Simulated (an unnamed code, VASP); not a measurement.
# Cross-check of GaCuCCl4O between VASP and the unnamed code, part 2 of 3

Wanted: the spread between two codes on one cell, functional and k mesh. The cell is taken from a series of runs on this material, whose earlier steps may have relaxed, scaled, displaced or heated it; both programs get it as it stands.

VASP 6.6.1 and the unnamed code.

So far. Step 2 (VASP: single point, PBE): The run ends at a pressure of 1.12 GPa, with forces up to 0.83 eV/Å.

### Step 3. The unnamed code: single point, PBE

Level of this step: the unnamed code beside VASP: Kohn-Sham DFT, plane waves, PBE (unnamed code).

The unnamed code runs on its PAW soft_1 files.

The same cell, functional, mesh and smearing now go to the unnamed code, which takes its cutoff from its data sets.

The input, input.yaml:

```yaml
crystal:
  lattice:
    - [6.8769, 0.0, 0.0]
    - [0.522228115, 6.9960358808, 0.0]
    - [3.0741926905, 1.1449101349, 8.1219214749]
  atoms:
    - { symbol: Ga, position: [0.2081665666, 0.7574132111, 0.7643240985] }
    - { symbol: Ga, position: [0.7918334334, 0.2425867889, 0.2356759015] }
    - { symbol: Cu, position: [0.022745104, 0.7338024064, 0.2203571138] }
    - { symbol: Cu, position: [0.977254896, 0.2661975936, 0.7796428862] }
    - { symbol: C, position: [0.2827240723, 0.7757339647, 0.2143510568] }
    - { symbol: C, position: [0.7172759277, 0.2242660353, 0.7856489432] }
    - { symbol: Cl, position: [0.9210642142, 0.756937292, 0.9889027727] }
    - { symbol: Cl, position: [0.0789357858, 0.243062708, 0.0110972273] }
    - { symbol: Cl, position: [0.7852164132, 0.9565929156, 0.3873724251] }
    - { symbol: Cl, position: [0.2147835868, 0.0434070844, 0.6126275749] }
    - { symbol: Cl, position: [0.8424017929, 0.4560128272, 0.3819958627] }
    - { symbol: Cl, position: [0.1575982071, 0.5439871728, 0.6180041373] }
    - { symbol: Cl, position: [0.4876463372, 0.6931938752, 0.8219630673] }
    - { symbol: Cl, position: [0.5123536628, 0.3068061248, 0.1780369327] }
    - { symbol: O, position: [0.4396928157, 0.8115366937, 0.2184202269] }
    - { symbol: O, position: [0.5603071843, 0.1884633063, 0.7815797731] }
kpoints:
  mp_grid: { grid: [4, 4, 4] }
  band_path:
    path:
      - [[0.0, 0.0, 0.0], [0.0, -0.5, 0.0]]
      - [[-0.5, 0.0, 0.0], [0.0, 0.0, 0.0], [0.0, 0.0, -0.5]]
      - [[-0.5, -0.5, -0.5], [0.0, 0.0, 0.0], [-0.5, 0.0, -0.5]]
      - [[0.0, -0.5, -0.5], [0.0, 0.0, 0.0], [-0.5, -0.5, 0.0]]
    npoints: 10
hamiltonian:
  xc: pbe
  pseudopotentials: { kind: paw, paw: { folder: soft_1 } }
scf:
  occupations: { method: fermi_dirac, width: 0.02 }
  n_extra_bands: 9
output:
  eigenvalues: true
  forces: true
  stress: true
  write_density: true
  write_potential: true
  elf: true
  volumetric_format: npy
```

The run is started by

```console
dft run input.yaml --threads 2 --pin off --max-ram 73728MiB --backend cuda --events-out ev --progress --plain --runs-dir out --devices 1 --max-vram 13GiB
```

Numbers of over 12 decimals in the logs are rounded to 6 here.

Output:

```text
scf.n_extra_bands = 9 over 70 filled bands (N_el = 140.0): the run solves 79 bands
GPUs: using 1 of 1 available (devices: 1).
Engine: dft, x86_64-unknown-linux-gnu
Pseudopotentials: kind: paw
Pseudopotential: Ga, paw, valence charge 13, recommended cutoff 420 eV (normal), soft_1/Ga.paw
Pseudopotential: Cu, paw, valence charge 19, recommended cutoff 420 eV (normal), soft_1/Cu.paw
Pseudopotential: C, paw, valence charge 4, recommended cutoff 420 eV (normal), soft_1/C.paw
Pseudopotential: Cl, paw, valence charge 7, recommended cutoff 420 eV (normal), soft_1/Cl.paw
Pseudopotential: O, paw, valence charge 6, recommended cutoff 420 eV (normal), soft_1/O.paw
Functional definition: PBE
  parameter kappa = 0.804
  parameter beta = 0.066725
  exchange = pbe_x(kappa = kappa, mu = beta*pi^2/3)
  correlation = pbe_c(beta = beta)
device memory: the entry about to start is reckoned to put 4.8 GiB on a device that reports 66.0 GiB free (of which the cap on the GPU budget leaves the run 13.0 GiB)
GPU FFT provider: cuFFT
GPU libraries: cuBLAS 13.8.2, cuFFT 12.4.0, cuSOLVER 12.3.4
Crystal: 16 atoms, lattice volume = 390.754 Å³
Basis set: ecut = 420 eV, 7629 PW (Γ), exchange–correlation on 96×96×120 points (8 copies of the dense FFT grid, shifted against one another)
Bands: 79, of which v1, the nominal top of the filled ones, is band 70 counted from 1 (69 counted from 0)
Symmetry: 2 space group operations
Space group: P-1 (ITA 2), of the structure as read, at distance tolerance 7.3e-5 Å
k-points: 36 of 64
Non-local potential: Ga, projectors of the file, l = 0: 2, l = 1: 2, l = 2: 3, l = 3: 1
Non-local potential: Cu, projectors of the file, l = 0: 3, l = 1: 2, l = 2: 3, l = 3: 1
Non-local potential: C, projectors of the file, l = 0: 2, l = 1: 2, l = 2: 1
Non-local potential: Cl, projectors of the file, l = 0: 2, l = 1: 2, l = 2: 1
Non-local potential: O, projectors of the file, l = 0: 2, l = 1: 2, l = 2: 1
PAW form: soft (Blöchl's): semilocal exchange-correlation on the pseudo side does not see the compensation charge
PAW one-centre angular grid: Ga, 590 points (default); XC on 64 Gauss nodes
PAW one-centre angular grid: Cu, 590 points (default); XC on 64 Gauss nodes
PAW one-centre angular grid: C, 110 points (default); XC on 64 Gauss nodes
PAW one-centre angular grid: Cl, 110 points (default); XC on 64 Gauss nodes
PAW one-centre angular grid: O, 110 points (default); XC on 64 Gauss nodes
Initial density: superposition of atomic densities (chi_scale 0.1, normalization cell, long waves kept (reshape's long-wave potential 0.29 eV rms))
Initial wavefunctions: pseudopotential atomic-orbital guess
GPU buffer pool allocated for 138240 grid points (all kernels)
GPU transforms: local potential and band sums: pruned to the plane-wave sphere, on 45×48×60
Functional: x = pbe(κ = 0.804, μ = 0.219515), c = pbe(β = 0.066725)
SCF iter   1: F=—  HF=-31109.355438 eV  |F-HF|=—  |Δ(HF+E_count)|=         —  Δρ=1.02e-1  dr2=4.28e1  ethr=3.10e-3  ⟨swp⟩=7.7  Hψ=13112  notcnv=0
preconditioner: auto → Resta (q_TF=auto, 2.299 Å⁻¹)  ε∞=3.8  [insulator: Δε(μ)=3.620 eV  Ē_g=12.505 eV  σ=0.020 eV  W_gap=1.00  n_scr=82 (ndim 8)  ℏωp=20.9 eV  f_vac=0.141  D(μ)=0.00/eV (n_scr^D=0)  ε∞_Penn≈3.8]
SCF iter   2: F=—  HF=-31101.936623 eV  |F-HF|=—  |Δ(HF+E_count)|=    7.42e0  Δρ=8.95e-2  dr2=1.68e1  ethr=3.10e-3  ⟨swp⟩=4.0  Hψ=7920  notcnv=0  defer=108
SCF iter   3: F=—  HF=-31099.494630 eV  |F-HF|=—  |Δ(HF+E_count)|=    2.44e0  Δρ=3.75e-2  dr2=5.97e0  ethr=3.10e-3  ⟨swp⟩=3.1  Hψ=6920  notcnv=0  defer=108
SCF iter   4: F=—  HF=-31098.268396 eV  |F-HF|=—  |Δ(HF+E_count)|=    1.23e0  Δρ=1.94e-2  dr2=1.16e0  ethr=3.10e-3  ⟨swp⟩=3.0  Hψ=6031  notcnv=0  defer=108
SCF iter   5: F=—  HF=-31098.130486 eV  |F-HF|=—  |Δ(HF+E_count)|=   1.38e-1  Δρ=1.49e-2  dr2=4.81e-1  ethr=8.30e-4  ⟨swp⟩=3.0  Hψ=5100  notcnv=0  defer=108
SCF iter   6: F=—  HF=-31098.151821 eV  |F-HF|=—  |Δ(HF+E_count)|=   2.13e-2  Δρ=4.85e-3  dr2=1.12e-1  ethr=3.44e-4  ⟨swp⟩=2.0  Hψ=4825  notcnv=0  defer=108
SCF iter   7: F=—  HF=-31098.135522 eV  |F-HF|=—  |Δ(HF+E_count)|=   1.63e-2  Δρ=5.44e-3  dr2=8.92e-2  ethr=7.97e-5  ⟨swp⟩=2.1  Hψ=5690  notcnv=0  defer=108
SCF iter   8: F=—  HF=-31098.127095 eV  |F-HF|=—  |Δ(HF+E_count)|=   8.43e-3  Δρ=1.77e-3  dr2=9.97e-3  ethr=6.37e-5  ⟨swp⟩=2.0  Hψ=3095  notcnv=0  defer=108
SCF iter   9: F=—  HF=-31098.127637 eV  |F-HF|=—  |Δ(HF+E_count)|=   5.42e-4  Δρ=1.23e-3  dr2=4.60e-3  ethr=7.12e-6  ⟨swp⟩=2.0  Hψ=4824  notcnv=0  defer=108
SCF iter  10: F=—  HF=-31098.127254 eV  |F-HF|=—  |Δ(HF+E_count)|=   3.83e-4  Δρ=3.56e-4  dr2=3.59e-4  ethr=3.28e-6  ⟨swp⟩=2.0  Hψ=3096  notcnv=0  defer=108
SCF iter  11: F=—  HF=-31098.126974 eV  |F-HF|=—  |Δ(HF+E_count)|=   2.80e-4  Δρ=5.96e-5  dr2=1.11e-5  ethr=2.56e-7  ⟨swp⟩=2.0  Hψ=4101  notcnv=0  defer=108
SCF iter  12: F=—  HF=-31098.127366 eV  |F-HF|=—  |Δ(HF+E_count)|=   3.92e-4  Δρ=2.49e-5  dr2=1.78e-6  ethr=7.94e-9  ⟨swp⟩=2.2  Hψ=4594  notcnv=0  defer=108
SCF iter  13: F=—  HF=-31098.127366 eV  |F-HF|=—  |Δ(HF+E_count)|=   6.02e-8  Δρ=2.45e-5  dr2=1.53e-6  ethr=1.27e-9  ⟨swp⟩=2.0  Hψ=5256  notcnv=0  defer=108
SCF iter  14: F=-31098.127366 eV  HF=-31098.127366 eV  |F-HF|=6.38e-8  |Δ(HF+E_count)|=   2.19e-7  Δρ=5.68e-6  dr2=9.50e-8  ethr=7.14e-11  ⟨swp⟩=21.7  Hψ=30039  notcnv=0
SCF 1 converged in 14 iterations: F = -31098.127366 eV  dr2 = 9.50e-8
  greatest PAW one-centre occupation: 1.000 electrons in one spin orbital (limit 2), on the Cu atom at site 3 (counted from 0), in its partial waves of l = 0
device memory: the entry about to start is reckoned to put 3.8 GiB on a device that reports 61.9 GiB free (of which the cap on the GPU budget leaves the run 13.0 GiB)
NSCF: frozen V_eff on 74 k-points
SCF converged after 14 iterations
Free energy (F): -31098.127366 eV
Harris-Foulkes:  -31098.127366 eV  (|F-HF|=6.38e-8)
Internal energy: -31098.127366 eV  (E = F + TS)
E sigma→0 (E₀):  -31098.127366 eV
Fermi energy:    3.320232 eV
--- Per-component energies (eV) ---
  E_band       = -1882.611073
  E_kinetic    = 2454.170459
  E_local      = -22934.188634  (includes V_loc(G=0)·N_el)
  E_nonlocal   = 2019.946514
  E_hartree    = 10263.557067
  E_xc         = -1346.290893
  E_vxc        = -1499.777881  (∫ρ·V_xc dr)
  E_paw        = -13427.529160  (= ΣΔE_a)
  E_vpaw       = -2449.848405  (= ΣTr[D̂ρ^β])
  E_aug_tail   = 0.003982  (compensation charges beyond the density's cutoff)
  E_ewald      = -8127.796701
  E_smearing   = -0.000000  (= −TS)
  E_closure    = 0.000000  (closes the sum)
  Σ components = -31098.127366   (vs F -31098.127366, Δ=0.00e0)
--- Forces (eV/Å), atoms counted from 1 ---
  atom   1  Ga    -0.00855186    -0.00466081    -0.00121168
  atom   2  Ga     0.00855186     0.00466081     0.00121168
  atom   3  Cu    -0.00710539     0.01903131     0.00055895
  atom   4  Cu     0.00710539    -0.01903131    -0.00055895
  atom   5  C      0.00687615    -0.01844291    -0.00303242
  atom   6  C     -0.00687615     0.01844291     0.00303242
  atom   7  Cl     0.00101663    -0.00039797     0.00028639
  atom   8  Cl    -0.00101663     0.00039797    -0.00028639
  atom   9  Cl     0.00110326    -0.00926428    -0.00072063
  atom  10  Cl    -0.00110326     0.00926428     0.00072063
  atom  11  Cl     0.00091415    -0.00736115     0.00277180
  atom  12  Cl    -0.00091415     0.00736115    -0.00277180
  atom  13  Cl     0.00553390    -0.00119251    -0.00083002
  atom  14  Cl    -0.00553390     0.00119251     0.00083002
  atom  15  O     -0.00257831     0.01320639     0.00343133
  atom  16  O      0.00257831    -0.01320639    -0.00343133
  max |Σ_I F_I| component: 0.00e0 eV/Å
--- Stress (GPa, compression-positive) ---
        0.967767      -0.030061       0.027400
       -0.030062       0.946225      -0.063542
        0.027400      -0.063542       0.935464
  P = ⅓ Tr σ = 0.9498 GPa (9.498 kbar)
--- Band table (eV; the first three rows and the last of 36) ---
  k-point 0: bands = [... 66 lower, 1.4391, 1.4904, 1.5832, 1.6999, 4.8660, 5.2353, 5.4501, 5.4939, ... 5 higher]
  k-point 1: bands = [... 66 lower, 1.4330, 1.5231, 1.5969, 1.6817, 4.9233, 5.2123, 5.4305, 5.4944, ... 5 higher]
  k-point 2: bands = [... 66 lower, 1.4380, 1.5511, 1.6047, 1.6533, 4.9999, 5.1886, 5.4191, 5.4839, ... 5 higher]
  k-point 35: bands = [... 66 lower, 1.3510, 1.4296, 1.6179, 1.6737, 5.3863, 5.4083, 5.4279, 5.5234, ... 5 higher]
```

It took 20 s on 1 × NVIDIA H100 80GB HBM3 (shared by up to 6 runs) with 2 threads of AMD EPYC 7R13 (Zen 3), shared host; peak memory 1.5 GiB.

In the SCF lines HF is the Harris–Foulkes energy and dr2 the Hartree energy of the density residual, in eV; the loop may stop once dr2 is under the threshold and the program's other checks hold. Hψ counts applications of the Hamiltonian.

### Step 4. Comparison

Known differences besides the potentials themselves: the data sets hold 140 valence electrons in the unnamed code (on its PAW soft_1 files) and 124 in VASP; the cutoff is 420 eV in the unnamed code and 600 eV in VASP. Total energies have different zeros and are not compared.

The two programs side by side:

```tsv
quantity	unnamed code	VASP	difference
pressure (GPa)	0.95	1.12	-0.17
gap on the k mesh (eV)	3.150	3.188	-0.038
```

Forces on 7 of the 16 atoms, those with the largest forces and the largest differences (eV/Å; atoms numbered as in POSCAR):

```tsv
atom	unnamed code x, y, z	VASP x, y, z
C5	0.007, -0.018, -0.003	-0.789, -0.202, -0.028
C6	-0.007, 0.018, 0.003	0.789, 0.202, 0.028
Cl11	0.001, -0.007, 0.003	-0.008, -0.027, 0.005
Cl12	-0.001, 0.007, -0.003	0.008, 0.027, -0.005
Cl13	0.006, -0.001, -0.001	-0.023, 0.004, -0.007
O15	-0.003, 0.013, 0.003	0.808, 0.199, 0.027
O16	0.003, -0.013, -0.003	-0.808, -0.199, -0.027
```

The forces differ by 238 meV/Å r.m.s., where the r.m.s. force is 0.007 eV/Å in the unnamed code and 0.238 eV/Å in VASP: the atoms lie near their places of rest in the unnamed code, so a percentage would say little (all taken over all components). A gap on the mesh is an upper bound, since the band edges may lie between its points.

### Step 5. Other set-ups

Further runs change the set-up of one program: the unnamed code's method, potentials or start, or VASP's data sets, cutoff or form of LDA. The table gives the unnamed code less VASP for each quantity, since a change that brings one quantity closer may part another.

```tsv
run	r.m.s. force difference (meV/Å)	pressure (GPa)	gap on the k mesh (eV)
as above	238	-0.17	-0.038
VASP with the data sets Ga_d, Cu_sv_GW, C, Cl and O and a cutoff of 700 eV	249	0.18	-0.016
```

### Step 6. VASP: single point, LDA

With cell and atoms fixed, the geometry can't cause a difference; cores, projectors, grids and the points listed under the comparison can.

The input, INCAR:

```
SYSTEM = GaCuCCl4O
PREC = Accurate
ENCUT = 600
EDIFF = 1E-06
NELM = 120
ISMEAR = 0
SIGMA = 0.01
LREAL = .FALSE.
ALGO = Normal
GGA = PW92
NBANDS = 78
LASPH = .TRUE.
LORBIT = 11
LWAVE = .FALSE.
LCHARG = .FALSE.
ISIF = 2
GGA_COMPAT = .FALSE.
EFERMI = MIDGAP
KPAR = 4
```

The input, POSCAR:

```
GaCuCCl4O
1.0
    6.8769000000      0.0000000000      0.0000000000
    0.5222281150      6.9960358808      0.0000000000
    3.0741926905      1.1449101349      8.1219214749
Ga Cu C Cl O
2 2 2 8 2
Direct
    0.2081665666      0.7574132111      0.7643240985
    0.7918334334      0.2425867889      0.2356759015
    0.0227451040      0.7338024064      0.2203571138
    0.9772548960      0.2661975936      0.7796428862
    0.2827240723      0.7757339647      0.2143510568
    0.7172759277      0.2242660353      0.7856489432
    0.9210642142      0.7569372920      0.9889027727
    0.0789357858      0.2430627080      0.0110972273
    0.7852164132      0.9565929156      0.3873724251
    0.2147835868      0.0434070844      0.6126275749
    0.8424017929      0.4560128272      0.3819958627
    0.1575982071      0.5439871728      0.6180041373
    0.4876463372      0.6931938752      0.8219630673
    0.5123536628      0.3068061248      0.1780369327
    0.4396928157      0.8115366937      0.2184202269
    0.5603071843      0.1884633063      0.7815797731
```

The input, KPOINTS:

```
Automatic mesh
0
Gamma
4 4 4
0 0 0
```

Potentials, in the order of the species: Ga_d, Cu, C, Cl and O (LDA family, release 64).

The run is started by

```console
mpirun -np 4 vasp_std
```

Output:

```text
[banner, memory and clock lines left out]
running    4 mpi-ranks, on    1 nodes
[...]
|                                                                             |
|               ----> ADVICE to this user running VASP <----                  |
|                                                                             |
|     You enforced a specific xc type in the INCAR file but a different       |
|     [... a line on the potential file left out ...]
|     I HOPE YOU KNOW WHAT YOU ARE DOING!                                     |
|                                                                             |

 LDA part: xc-table for (Slater(with rela. corr.)+PW92), standard interpolation
 POSCAR, INCAR and KPOINTS ok, starting setup
[...]
entering main loop
       N       E                     dE             d eps       ncg     rms          rms(c)
DAV:   1     0.163491506374E+04    0.16349E+04   -0.54811E+04  5866   0.194E+03
DAV:   2     0.301583515661E+03   -0.13333E+04   -0.12536E+04  6088   0.548E+02
DAV:   3    -0.417464408402E+02   -0.34333E+03   -0.33054E+03  6988   0.239E+02
DAV:   4    -0.835656890820E+02   -0.41819E+02   -0.41039E+02  8656   0.874E+01
[...]
DAV:  16    -0.783484286408E+02    0.29317E-05   -0.64966E-05  9360   0.872E-02    0.144E-02
DAV:  17    -0.783484287888E+02   -0.14793E-06   -0.12610E-05  8112   0.299E-02    0.133E-02
DAV:  18    -0.783484290842E+02   -0.29545E-06   -0.36025E-06  5488   0.135E-02
   1 F= -.78348429E+02 E0= -.78348429E+02  d E =0.000000E+00
```

From OUTCAR (step 6):

```text
  Total       -7.3944410     -6.4460410     -6.6301412     -0.3803950     -0.0842054     -0.1023998
  in kB      -30.3188278    -26.4301802    -27.1850311     -1.5597029     -0.3452604     -0.4198617
  external PRESSURE =     -27.9780130 kB  Pullay stress =       0.0000000 kB

 POSITION                                       TOTAL-FORCE (eV/Angst)
 -----------------------------------------------------------------------------------
      4.17676      6.17397      6.20778        -0.003839      0.001161      0.027935
      6.29656      1.96697      1.91414         0.003839     -0.001161     -0.027935
      1.21705      5.38600      1.78972         0.040107      0.057121      0.024203
      9.25627      2.75495      6.33220        -0.040107     -0.057121     -0.024203
      3.00833      5.67248      1.74094        -0.460780     -0.124088      0.001122
      7.46499      2.46847      6.38098         0.460780      0.124088     -0.001122
      9.76944      6.42777      8.03179         0.405548     -0.026083      0.017822
      0.70388      1.71318      0.09013        -0.405548      0.026083     -0.017822
      7.09027      7.13586      3.14621         0.047290      0.067630     -0.390257
      3.38305      1.00508      4.97571        -0.047290     -0.067630      0.390257
      7.20558      3.62763      3.10254         0.015143     -0.015905     -0.353694
      3.26774      4.51331      5.01938        -0.015143      0.015905      0.353694
      6.24237      5.79068      6.67592        -0.407987      0.070419     -0.038409
      4.23095      2.35026      1.44600         0.407987     -0.070419      0.038409
      4.11900      5.92761      1.77399        -0.013054      0.000362     -0.014429
      6.35432      2.21333      6.34793         0.013054     -0.000362      0.014429
 -----------------------------------------------------------------------------------
    total drift:                                0.000000     -0.000000      0.000000

  FREE ENERGIE OF THE ION-ELECTRON SYSTEM (eV)
  ---------------------------------------------------
  free  energy   TOTEN  =       -78.3484290842 eV

  energy  without entropy=      -78.3484290842  energy(sigma->0) =      -78.34842908

[... 2 parts as in an earlier step ...]

[... 1 further part left out ...]
[key lines of the parts left out:]
E-fermi :   1.1643
```

The run ends at a pressure of -2.80 GPa, with forces up to 0.48 eV/Å.

### Step 7. The unnamed code: single point, LDA

The same cell, functional (in two slightly different forms) and mesh now go to the unnamed code, which takes its cutoff from its data sets.

The cell is taken from a series of runs on this material, whose earlier steps may have relaxed, scaled, displaced or heated it; both programs get it as it stands.

Edit input.yaml of step 3 so:

```diff
@@ -26,12 +26,16 @@
     path:
-      - [[0.0, 0.0, 0.0], [0.0, -0.5, 0.0]]
-      - [[-0.5, 0.0, 0.0], [0.0, 0.0, 0.0], [0.0, 0.0, -0.5]]
-      - [[-0.5, -0.5, -0.5], [0.0, 0.0, 0.0], [-0.5, 0.0, -0.5]]
-      - [[0.0, -0.5, -0.5], [0.0, 0.0, 0.0], [-0.5, -0.5, 0.0]]
-    npoints: 10
+      - [0.0, 0.0, 0.0]
+      - [0.0, -0.5, 0.0]
+      - [-0.5, 0.0, 0.0]
+      - [0.0, 0.0, -0.5]
+      - [-0.5, -0.5, -0.5]
+      - [-0.5, 0.0, -0.5]
+      - [0.0, -0.5, -0.5]
+      - [-0.5, -0.5, 0.0]
+    npoints: 1
 hamiltonian:
-  xc: pbe
-  pseudopotentials: { kind: paw, paw: { folder: soft_1 } }
+  xc: lda
+  pseudopotentials: { kind: paw, paw: { folder: soft_1 }, xc_functional: pbe }
 scf:
-  occupations: { method: fermi_dirac, width: 0.02 }
+  occupations: { method: fixed }
   n_extra_bands: 9
```

The run is started by

```console
dft run input.yaml --threads 2 --pin off --max-ram 73728MiB --backend cuda --events-out ev --progress --plain --runs-dir out --devices 1 --max-vram 13GiB
```

Output:

```text
[...]
GPUs: using 1 of 1 available (devices: 1).
[...]
GPU FFT provider: cuFFT
GPU libraries: cuBLAS 13.8.2, cuFFT 12.4.0, cuSOLVER 12.3.4
Crystal: 16 atoms, lattice volume = 390.754 Å³
Basis set: ecut = 420 eV, 7629 PW (Γ)
Bands: 79, of which v1, the nominal top of the filled ones, is band 70 counted from 1 (69 counted from 0)
Symmetry: 2 space group operations
[...]
k-point 0: bands = [... 66 lower, 1.0635, 1.1036, 1.2127, 1.3360, 4.3959, 4.8117, 5.0439, 5.0917, ... 5 higher]
  k-point 1: bands = [... 66 lower, 1.0580, 1.1444, 1.2270, 1.3165, 4.4617, 4.7845, 5.0200, 5.0912, ... 5 higher]
  k-point 2: bands = [... 66 lower, 1.0662, 1.1776, 1.2324, 1.2853, 4.5521, 4.7547, 5.0041, 5.0772, ... 5 higher]
  k-point 35: bands = [... 66 lower, 0.9687, 1.0573, 1.2411, 1.3053, 4.9731, 4.9946, 5.0178, 5.1168, ... 5 higher]
[key lines of the parts left out:]
SCF converged after 14 iterations
Free energy (F): -30481.400974 eV
Fermi energy:    1.352284 eV
P = ⅓ Tr σ = -3.0765 GPa (-30.765 kbar)
```

Elapsed: 9.3 s, on 1 × NVIDIA H100 80GB HBM3 (shared by up to 6 runs) with 2 threads of AMD EPYC 7R13 (Zen 3), shared host; peak memory 1.4 GiB.

### Step 8. Differences

What differs besides the data sets and the points named for the pairs above, as far as they apply: fixed occupations in the unnamed code, narrow Gaussian smearing in VASP; the data sets hold 140 valence electrons in the unnamed code (on its PAW soft_1 files) and 124 in VASP; VASP's log shows a relativistic correction to its local exchange, the unnamed code's none. Total energies have different zeros and are not compared.

Both answers:

```tsv
quantity	unnamed code	VASP	difference
pressure (GPa)	-3.08	-2.80	-0.28
gap on the k mesh (eV)	3.044	3.094	-0.050
```

Forces on 7 of the 16 atoms, those with the largest forces and the largest differences (eV/Å; atoms numbered as in POSCAR):

```tsv
atom	unnamed code x, y, z	VASP x, y, z
C5	0.424, 0.083, 0.032	-0.461, -0.124, 0.001
C6	-0.424, -0.083, -0.032	0.461, 0.124, -0.001
Cl8	-0.414, 0.025, -0.032	-0.406, 0.026, -0.018
Cl13	-0.409, 0.071, -0.039	-0.408, 0.070, -0.038
Cl14	0.409, -0.071, 0.039	0.408, -0.070, 0.038
O15	-0.950, -0.214, -0.042	-0.013, 0.000, -0.014
O16	0.950, 0.214, 0.042	0.013, 0.000, 0.014
```

The forces differ by 270 meV/Å r.m.s., which is 143.0 % of the r.m.s. force of 0.189 eV/Å (both taken over all components). A gap on the mesh is an upper bound, since the band edges may lie between its points.

[end of part 2 of 3]

[Lines on the potential files, build, host, timing and source positions are cut from VASP's logs without a mark.]

[Logs are printed without paths, hosts, clocks, repeated set-up lines and the standing remarks that a program may print on its own settings, such as how far it seeks lower states.]

[Hosts, paths, dates, database ids (printed as entryN), source tags and the programs' standing remarks are cut or masked in the printed files.]

[VASP runs that did not converge can be left out without a line of their own.]
